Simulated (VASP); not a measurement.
# B16N15 (a cell with a defect) in VASP: notebook

B16N15 (a cell with a defect) is run at these levels: PBE; tasks: single point.

Everything below comes from runs of VASP 6.6.1. Logs are shortened: lines on timing, memory, paths and dates and some standing lists are left out, and cuts for length are marked.

### 1 The cell of the first run

The cell holds a defect, 31 atoms: a = 6.277 Å, b = 6.277 Å, c = 6.277 Å, α = 109.47°, β = 109.47°, γ = 109.47°.

### 2 Single point, PBE

INCAR

```
SYSTEM = B16N15
PREC = Accurate
ENCUT = 520
EDIFF = 1E-6
ISMEAR = -1
SIGMA = 0.01
LREAL = Auto
LASPH = .True.
NELM = 120
ALGO = Normal
ISIF = 2
LWAVE = .False.
LCHARG = .True.
GGA = PE
LELF = .True.
LVHAR = .True.
NBANDS = 82
NELECT = 120.0
GGA_COMPAT = .False.
```

KPOINTS

```
Automatic mesh
0
Gamma
  1 1 1
  0.25 0.25 0.25
```

POSCAR

```
B16N15
1.0
   -3.6241103800      3.6241103800     -3.6241103800
    3.6241103800      3.6241103800      3.6241103800
    3.6241103800     -3.6241103800     -3.6241103800
B N
16 15
Direct
    0.0053054098      0.0088735788      0.0062846270
   -0.0067698184      0.2498962865      0.7531868338
   -0.0067675716      0.5028364824      0.5002478623
    0.0053078059      0.7559354978      0.2592249028
    0.2463301698     -0.0030425592      0.7412721879
    0.1907042111      0.2498961052      0.5002470843
    0.2463301452      0.4909197891      0.2473084857
    0.2582462933      0.7559332879      0.0062853409
    0.4992697751     -0.0586697454      0.5002467624
    0.4992694667      0.2498964213      0.1916846731
    0.4992692391      0.5028353019     -0.0057911091
    0.4992683165      0.7438584362      0.7531870109
    0.7402916267     -0.0030429571      0.2473085325
    0.7522083971      0.2498964951     -0.0057892431
    0.8078330227      0.5584601975      0.8088115289
    0.7522096923      0.7438594414      0.5002471514
    0.0021881979      0.0029866859      0.2533364718
   -0.0007328459      0.2498970267      0.0002468144
   -0.0036485671      0.5000673953      0.7504191571
   -0.0007295135      0.7498976835      0.5002475449
    0.2523580139      0.0029853576      0.0031657151
    0.2490980425      0.2498966944      0.7471587431
    0.2490963681      0.4968067605      0.5002470462
    0.2523599301      0.7528172857      0.2533377035
    0.4992688764     -0.0002751882      0.7471574715
    0.4992702963      0.4968066383      0.2500788401
    0.4992696048      0.7498954324      0.0002469392
    0.7461802823     -0.0002753611      0.5002476495
    0.7461803805      0.2498974523      0.2500794498
    0.7494399067      0.5000672651     -0.0026721674
    0.7494411671      0.7469791846      0.7504190932
```

Potentials or basis: VASP PAW PBE potentials, release 64 (B, N).

Launch:

```
$ cat potpaw_PBE.64/B/POTCAR potpaw_PBE.64/N/POTCAR > POTCAR
$ mpirun -np 1 vasp_std > vasp.out
```

OUTCAR:

```text
SYSTEM = B16N15
   PREC = Accurate
   ENCUT = 520
   EDIFF = 1E-6
   ISMEAR = -1
   LREAL = Auto
   LASPH = .True.
   NELM = 120
   ISIF = 2
   GGA = PE
   NELECT = 120.0

 ion  position               nearest neighbor table
   1  0.005  0.009  0.006-  18 1.54  17 1.57  21 1.57  31 1.62
   2  0.993  0.250  0.753-  18 1.54  19 1.57  28 1.57  22 1.62
   3  0.993  0.503  0.500-  20 1.54  29 1.57  19 1.57  23 1.62
   4  0.005  0.756  0.259-  20 1.54  17 1.57  24 1.57  30 1.62
   5  0.246  0.997  0.741-  20 1.54  22 1.57  25 1.57  21 1.62
   6  0.191  0.250  0.500-  17 1.47  23 1.47  22 1.47
   7  0.246  0.491  0.247-  18 1.54  23 1.57  26 1.57  24 1.62
   8  0.258  0.756  0.006-  27 1.54  24 1.57  21 1.57  19 1.62
   9  0.499  0.941  0.500-  24 1.47  28 1.47  25 1.47
  10  0.499  0.250  0.192-  26 1.47  29 1.47  21 1.47
  11  0.499  0.503  0.994-  27 1.54  22 1.57  30 1.57  26 1.62
  12  0.499  0.744  0.753-  27 1.54  23 1.57  31 1.57  25 1.62
  13  0.740  0.997  0.247-  27 1.54  28 1.57  29 1.57  17 1.62
  14  0.752  0.250  0.994-  18 1.54  30 1.57  25 1.57  29 1.62
  15  0.808  0.558  0.809-  30 1.47  19 1.47  31 1.47
  16  0.752  0.744  0.500-  20 1.54  26 1.57  31 1.57  28 1.62
  17  0.002  0.003  0.253-   6 1.47   1 1.57   4 1.57  13 1.62
  18  0.999  0.250  0.000-  14 1.54   2 1.54   1 1.54   7 1.54
  19  0.996  0.500  0.750-  15 1.47   2 1.57   3 1.57   8 1.62
  20  0.999  0.750  0.500-   4 1.54  16 1.54   5 1.54   3 1.54
  21  0.252  0.003  0.003-  10 1.47   8 1.57   1 1.57   5 1.62
[... 8 lines left out ...]
  30  0.749  0.500  0.997-  15 1.47  11 1.57  14 1.57   4 1.62
  31  0.749  0.747  0.750-  15 1.47  16 1.57  12 1.57   1 1.62

  LATTYP: Found a body centered cubic cell.
 ALAT       =     7.2482207600

  Lattice vectors:

 A1 = (  -3.6241103800,   3.6241103800,  -3.6241103800)
 A2 = (   3.6241103800,   3.6241103800,   3.6241103800)
 A3 = (   3.6241103800,  -3.6241103800,  -3.6241103800)

Analysis of symmetry for initial positions (statically):
=====================================================================
 Subroutine PRICEL returns:
 Original cell was already a primitive cell.

 Routine SETGRP: Setting up the symmetry group for a
 body centered cubic supercell.

 Subroutine GETGRP returns: Found 24 space group operations
 (whereof  1 operations were pure point group operations)
 out of a pool of 48 trial point group operations.

The static configuration has the point symmetry C_1 .
 The point group associated with its full space group is T_d .

Analysis of symmetry for dynamics (positions and initial velocities):
=====================================================================
 Subroutine PRICEL returns:
 Original cell was already a primitive cell.

 Routine SETGRP: Setting up the symmetry group for a
 body centered cubic supercell.

 Subroutine GETGRP returns: Found 24 space group operations
 (whereof  1 operations were pure point group operations)
 out of a pool of 48 trial point group operations.

The dynamic configuration has the point symmetry C_1 .
 The point group associated with its full space group is T_d .

 Subroutine INISYM returns: Found 24 space group operations
 (whereof  1 operations are pure point group operations),
 and found     1 'primitive' translations

----------------------------------------------------------------------------------------

                                     Primitive cell

  volume of cell :     190.3988

  direct lattice vectors                    reciprocal lattice vectors
    -3.624110380  3.624110380 -3.624110380     0.000000000  0.137964893 -0.137964893
     3.624110380  3.624110380  3.624110380     0.137964893  0.137964893  0.000000000
     3.624110380 -3.624110380 -3.624110380     0.137964893  0.000000000 -0.137964893

  length of vectors
     6.277143310  6.277143310  6.277143310     0.195111823  0.195111823  0.195111823

  position of ions in fractional coordinates (direct lattice)
     0.005305410  0.008873579  0.006284627
     0.993230182  0.249896286  0.753186834
     0.993232428  0.502836482  0.500247862
     0.005307806  0.755935498  0.259224903
     0.246330170  0.996957441  0.741272188
     0.190704211  0.249896105  0.500247084
[... 23 lines left out ...]
     0.749439907  0.500067265  0.997327833
     0.749441167  0.746979185  0.750419093

  ion indices of the primitive-cell ions
   primitive index   ion index
                 1           1
                 2           2
                 3           3
                 4           4
                 5           5
                 6           6
[... 23 lines left out ...]
                30          30
                31          31

----------------------------------------------------------------------------------------

 KPOINTS: Automatic mesh

Automatic generation of k-mesh.
 Grid dimensions read from file:
 generate k-points for:    1    1    1

 Generating k-lattice:

  Cartesian coordinates                     Fractional coordinates (reciprocal lattice)
     0.000000000  0.137964893 -0.137964893     1.000000000  0.000000000  0.000000000
     0.137964893  0.137964893  0.000000000     0.000000000  1.000000000  0.000000000
     0.137964893  0.000000000 -0.137964893     0.000000000  0.000000000  1.000000000

  Length of vectors
     0.195111823  0.195111823  0.195111823

  Shift w.r.t. Gamma in fractional coordinates (k-lattice)
     0.250000000  0.250000000  0.250000000

 Subroutine IBZKPT returns following result:
 ===========================================

 Found      1 irreducible k-points:

 Following reciprocal coordinates:
            Coordinates               Weight
  0.250000  0.250000  0.250000      2.000000
   k-points           NKPTS =      1   k-points in BZ     NKDIM =      1   number of bands    NBANDS=     82
   number of dos      NEDOS =    301   number of ions     NIONS =     31
   total plane-waves  NPLWV = 110592
   dimension x,y,z NGX =    48 NGY =   48 NGZ =   48
   dimension x,y,z NGXF=    96 NGYF=   96 NGZF=   96
   ions per type =              16  15
   NGX,Y,Z   is equivalent  to a cutoff of  12.71, 12.71, 12.71 a.u.
   NGXF,Y,Z  is equivalent  to a cutoff of  25.42, 25.42, 25.42 a.u.
 SYSTEM =  B16N15
   PREC   = accura    normal or accurate (medium, high low for compatibility)
   ISTART =      0    job   : 0-new  1-cont  2-samecut
   ICHARG =      2    charge: 1-file 2-atom 10-const
   ISPIN  =      1    spin polarized calculation?
   LNONCOLLINEAR =      F non collinear calculations
   LSORBIT =      F    spin-orbit coupling
   LASPH  =      T    aspherical Exc in radial PAW
   ENCUT  =  520.0 eV  38.22 Ry    6.18 a.u.  11.67 11.67 11.67*2*pi/ulx,y,z
   NELM   =    120;   NELMIN=  2; NELMDL= -5     # of ELM steps
   EDIFF  = 0.1E-05   stopping-criterion for ELM
   LREAL  =      T    real-space projection
   EDIFFG = 0.1E-04   stopping-criterion for IOM
   NSW    =      0    number of steps for IOM
   IBRION =     -1    ionic relax: 0-MD 1-quasi-New 2-CG
   NFREE  =      0    steps in history (QN), initial steepest desc. (CG)
   ISIF   =      2    stress and relaxation
   ISYM   =      2    0-nonsym 1-usesym 2-fastsym
   POTIM  = 0.5000    time-step for ionic-motion
   TEBEG  =    0.0;   TEEND  =   0.0 temperature during run
   PSTRESS=    0.0 pullay stress
   NELECT =     120.0000    total number of electrons
   NUPDOWN=      -1.0000    fix difference up-down
   EMIN   =  10.00;   EMAX   =-10.00  energy-range for DOS
   EFERMI =   0.00;   METHOD = LEGACY
   ISMEAR =    -1;   SIGMA  =   0.01  broadening in eV -4-tet -1-fermi 0-gaus
   EFERMI_NEDOS =   21; number of points for ismear=-14 and -15
   IALGO  =     38    algorithm
   IMIX   =      4    mixing-type and parameters
     AMIX     =   0.40;   BMIX     =  1.00
     AMIX_MAG =   1.60;   BMIX_MAG =  1.00
  volume/ion in A,a.u.               =       6.14        41.45
  Fermi-wavevector in a.u.,A,eV,Ry     =   1.403612  2.652443 26.805212  1.970127
  Thomas-Fermi vector in A             =   2.526257
   LORBIT       =      0    0 simple, 1 ext, 2 COOP (PROOUT), +10 PAW based schemes
   GGA     = PE    functional components
   LHFCALC =     F    Hartree Fock is set to
   AEXX    =    0.0000 exact exchange contribution
   IVDW    =     0    specifies the selected vdW correction
   LEPSILON=     F    determine dielectric tensor
   LRPA    =     F    only Hartree local field effects (RPA)
 non-spin polarized calculation
  energy-cutoff  :      520.00
  volume of cell :      190.40
 maximum number of plane-waves:      5072
 NGX is ok and might be reduce to    48
   NGX = 23   NGY = 23   NGZ = 23

 number of electron     120.0000020 magnetization

 Free energy of the ion-electron system (eV)
  ---------------------------------------------------
  ext. energy  EPLUGINS =         0.00000000
  ---------------------------------------------------
  free energy    TOTEN  =      -289.41296525 eV

  energy without entropy =     -289.41296525  energy(sigma->0) =     -289.41296525

 E-fermi :   6.0442     XC(G=0): -12.3391

 val. band max:        5.7500835140   @ k =   0.2500   0.2500   0.2500
 cond. band min:       8.9519719007   @ k =   0.2500   0.2500   0.2500
 fundamental gap:      3.2018883867
 Fermi energy:         6.0442016234

 k-point     1 :       0.2500    0.2500    0.2500
  band No.  band energies     occupation
      1     -11.7764      2.00000
      2     -11.7763      2.00000
      3     -11.7762      2.00000
      4     -11.2817      2.00000
      5      -8.8218      2.00000
      6      -8.8218      2.00000
[... 64 lines left out ...]
     71      14.6881      0.00000
     72      15.2539      0.00000
 [bands above 72 left out]

------------------------ aborting loop because EDIFF is reached ----------------------------------------

  FORCE on cell =-STRESS in cart. coord.  units (eV):
  Direction    XX          YY          ZZ          XY          YZ          ZX
  --------------------------------------------------------------------------------------
  -------------------------------------------------------------------------------------
  Total      -25.1598375    -25.1598375    -25.1598375      0.0000000      0.0000000     -0.0000000
  in kB     -211.7162402   -211.7162402   -211.7162402      0.0000000      0.0000000     -0.0000000
  external PRESSURE =    -211.7162402 kB  Pullay stress =       0.0000000 kB

 VOLUME and BASIS-vectors are now :
 -----------------------------------------------------------------------------
  energy-cutoff  :      520.00
  volume of cell :      190.40
      direct lattice vectors                 reciprocal lattice vectors
    -3.624110380  3.624110380 -3.624110380     0.000000000  0.137964893 -0.137964893
     3.624110380  3.624110380  3.624110380     0.137964893  0.137964893  0.000000000
     3.624110380 -3.624110380 -3.624110380     0.137964893  0.000000000 -0.137964893

 POSITION                                       TOTAL-FORCE (eV/Angst)
 -----------------------------------------------------------------------------------
      0.03571      0.02861     -0.00984        -0.008144     -0.008144     -0.001694
      0.03571      1.77560     -5.42356        -0.008144      0.008144      0.001694
      0.03570      3.60897     -3.59020        -0.008144     -0.001694     -0.008144
      3.65982      1.81937      1.78090        -0.008144      0.001694      0.008144
      5.40681      1.81936      0.03390         0.008144      0.001694     -0.008144
      2.02747     -0.21617     -1.59843        -0.005649      0.005649     -0.005649
[... 23 lines left out ...]
      2.71067      0.91393     -4.51818         0.007603     -0.011894     -0.007603
      2.71068      2.70359     -2.72852         0.007603      0.007603      0.011894
 -----------------------------------------------------------------------------------
    total drift:                               -0.029003     -0.009385      0.014868

  FREE ENERGIE OF THE ION-ELECTRON SYSTEM (eV)
  ---------------------------------------------------
  free  energy   TOTEN  =      -289.4129652470 eV

  energy  without entropy=     -289.4129652470  energy(sigma->0) =     -289.41296525
```

Wall time 45 s (1 thread of Intel Xeon 6975P-C (Granite Rapids), shared host); peak memory 0.32 GiB.

Results:

```yaml
Free_energy: -289.4130 eV
Largest_force: 0.016 eV/Å
```

Forces in eV/Å, atoms in the order of the input:
```
B   -0.008 -0.008 -0.002
B   -0.008  0.008  0.002
B   -0.008 -0.002 -0.008
B   -0.008  0.002  0.008
B    0.008  0.002 -0.008
B   -0.006  0.006 -0.006
B    0.008  0.008 -0.002
B    0.002 -0.008  0.008
B    0.006  0.006  0.006
B    0.006 -0.006 -0.006
B   -0.002 -0.008 -0.008
B   -0.002  0.008  0.008
B    0.002  0.008 -0.008
B    0.008 -0.008  0.002
B   -0.006 -0.006  0.006
B    0.008 -0.002  0.008
N   -0.012 -0.008  0.008
N    0.000  0.000  0.000
N   -0.012  0.008 -0.008
N    0.000  0.000  0.000
N   -0.008 -0.012  0.008
N    0.008 -0.008 -0.012
N    0.008  0.012  0.008
N   -0.008 -0.008  0.012
N    0.012 -0.008 -0.008
N    0.012  0.008  0.008
N    0.000  0.000  0.000
N   -0.008  0.012 -0.008
N   -0.008  0.008 -0.012
N    0.008 -0.012 -0.008
N    0.008  0.008  0.012
```

Caveat: the k points lie up to 1.23 Å⁻¹ apart; the cell carries a net charge on a neutralising background, which shifts energy and pressure; the cell is charged against a uniform background, so pressure and absolute levels hang on convention.

### 3 Single point, PBE

INCAR

```
PREC     = Accurate       # precision mode
ENCUT    = 520            # plane-wave cutoff, eV
EDIFF    = 1E-6           # SCF threshold, eV
ISMEAR   = -1             # smearing method
SIGMA    = 0.01           # smearing width, eV
LREAL    = Auto         
LASPH    = True           # aspherical terms in the spheres
NELM     = 120            # most SCF steps
ALGO     = Normal         # electronic algorithm
ISIF     = 2              # what is computed and relaxed
LWAVE    = False          # write WAVECAR
LCHARG   = False          # write CHGCAR
GGA      = PE             # functional
NELECT   = 120.0        
NBANDS   = 82             # bands
GGA_COMPAT= False
```

KPOINTS is that of step 2.

POSCAR

```
B16N15
1.0
   -3.6241103800      3.6241103800     -3.6241103800
    3.6241103800      3.6241103800      3.6241103800
    3.6241103800     -3.6241103800     -3.6241103800
B N
16 15
Direct
   -0.0002956799     -0.0000750477     -0.0584770109
   -0.0003024800      0.2528535995      0.7440856913
   -0.0003087433      0.4939320566      0.5030849503
   -0.0003325886      0.6913172794      0.2500949897
    0.2526128808     -0.0000931671      0.7440539646
    0.3082748515      0.3085665226      0.5587348061
    0.2526283179      0.4939126429      0.2501227619
    0.2407183060      0.7470003167     -0.0027810536
    0.4935988179     -0.0000807834      0.5030665936
    0.4936358390      0.2528772417      0.2501393633
    0.5057432207      0.5059557488      0.0090951494
    0.5057638532      0.7589335320      0.7562002241
    0.6911020056     -0.0000716843      0.2501579488
    0.7467367389      0.2409361905     -0.0028334724
    0.7586710433      0.5059555909      0.7561667540
    0.7467541144      0.7469519144      0.4911271987
    0.4967504227      0.2500968439      0.5002822285
   -0.0003061723      0.2468485186     -0.0000134908
   -0.0002970783      0.4999202019      0.7501132405
   -0.0003257056      0.7497672252      0.4970463257
    0.2466058781     -0.0000725233     -0.0000475368
    0.2498291741      0.2500733176      0.7471867974
    0.2498563298      0.4970423402      0.5002950631
    0.2466034667      0.7497810864      0.2501123590
    0.4997064407     -0.0000678261      0.7501559508
    0.4996578119      0.4999216130      0.2501102501
    0.5026567524      0.7530157569      0.0032242723
    0.7495194116     -0.0000618124      0.4970607843
    0.7495267198      0.2468545651      0.2501383021
    0.7527411049      0.5028009511      0.0031786774
    0.7527901198      0.7530075491      0.7530494686
```

Potentials or basis: VASP PAW PBE potentials, release 64 (B, N).

Launch:

```
$ cat potpaw_PBE.64/B/POTCAR potpaw_PBE.64/N/POTCAR > POTCAR
$ mpirun -np 1 vasp_std > vasp.out
```

Run time: 39 s. Hardware: 1 thread of Intel Xeon 6975P-C (Granite Rapids), shared host; peak memory 0.32 GiB.

The run converged. Its results:

```
Free energy   : -289.4130 eV
Largest force : 0.018 eV/Å
```

Forces in eV/Å, atoms in the order of the input:
```
B    0.011 -0.009 -0.007
B    0.002 -0.009 -0.006
B   -0.008  0.006  0.007
B    0.010  0.006  0.007
B    0.013 -0.008 -0.003
B   -0.013 -0.009  0.007
B    0.007 -0.004  0.006
B   -0.005  0.012 -0.004
B   -0.010  0.015 -0.003
B   -0.012  0.000 -0.008
B   -0.006 -0.002  0.011
B   -0.011 -0.009  0.000
B   -0.008  0.013 -0.005
B    0.012  0.007 -0.007
B   -0.001 -0.006  0.010
B    0.017  0.001 -0.004
N   -0.006  0.006 -0.009
N    0.006  0.009  0.010
N    0.007 -0.003 -0.002
N    0.002 -0.004 -0.007
N   -0.008  0.008 -0.011
N    0.008 -0.006 -0.010
N    0.009  0.009  0.009
N   -0.005  0.003 -0.008
N   -0.002 -0.002  0.008
N   -0.002  0.003 -0.004
N   -0.006 -0.011  0.010
N    0.006 -0.012 -0.011
N    0.008  0.008  0.009
N   -0.006 -0.004  0.006
N   -0.008 -0.010  0.009
```

Levels at points of the mesh, in eV from the Fermi level:
```csv
k point,band 56,band 57,band 58,band 59,band 60,band 61,band 62,band 63,band 64,band 65
"(0.25, 0.25, 0.25)",-0.48,-0.47,-0.29,-0.29,-0.29,2.91,5.78,5.78,5.78,8.39
```

Caveat: the k points lie up to 1.23 Å⁻¹ apart; the cell carries a net charge on a neutralising background, which shifts energy and pressure; the cell is charged against a uniform background, so pressure and absolute levels hang on convention.
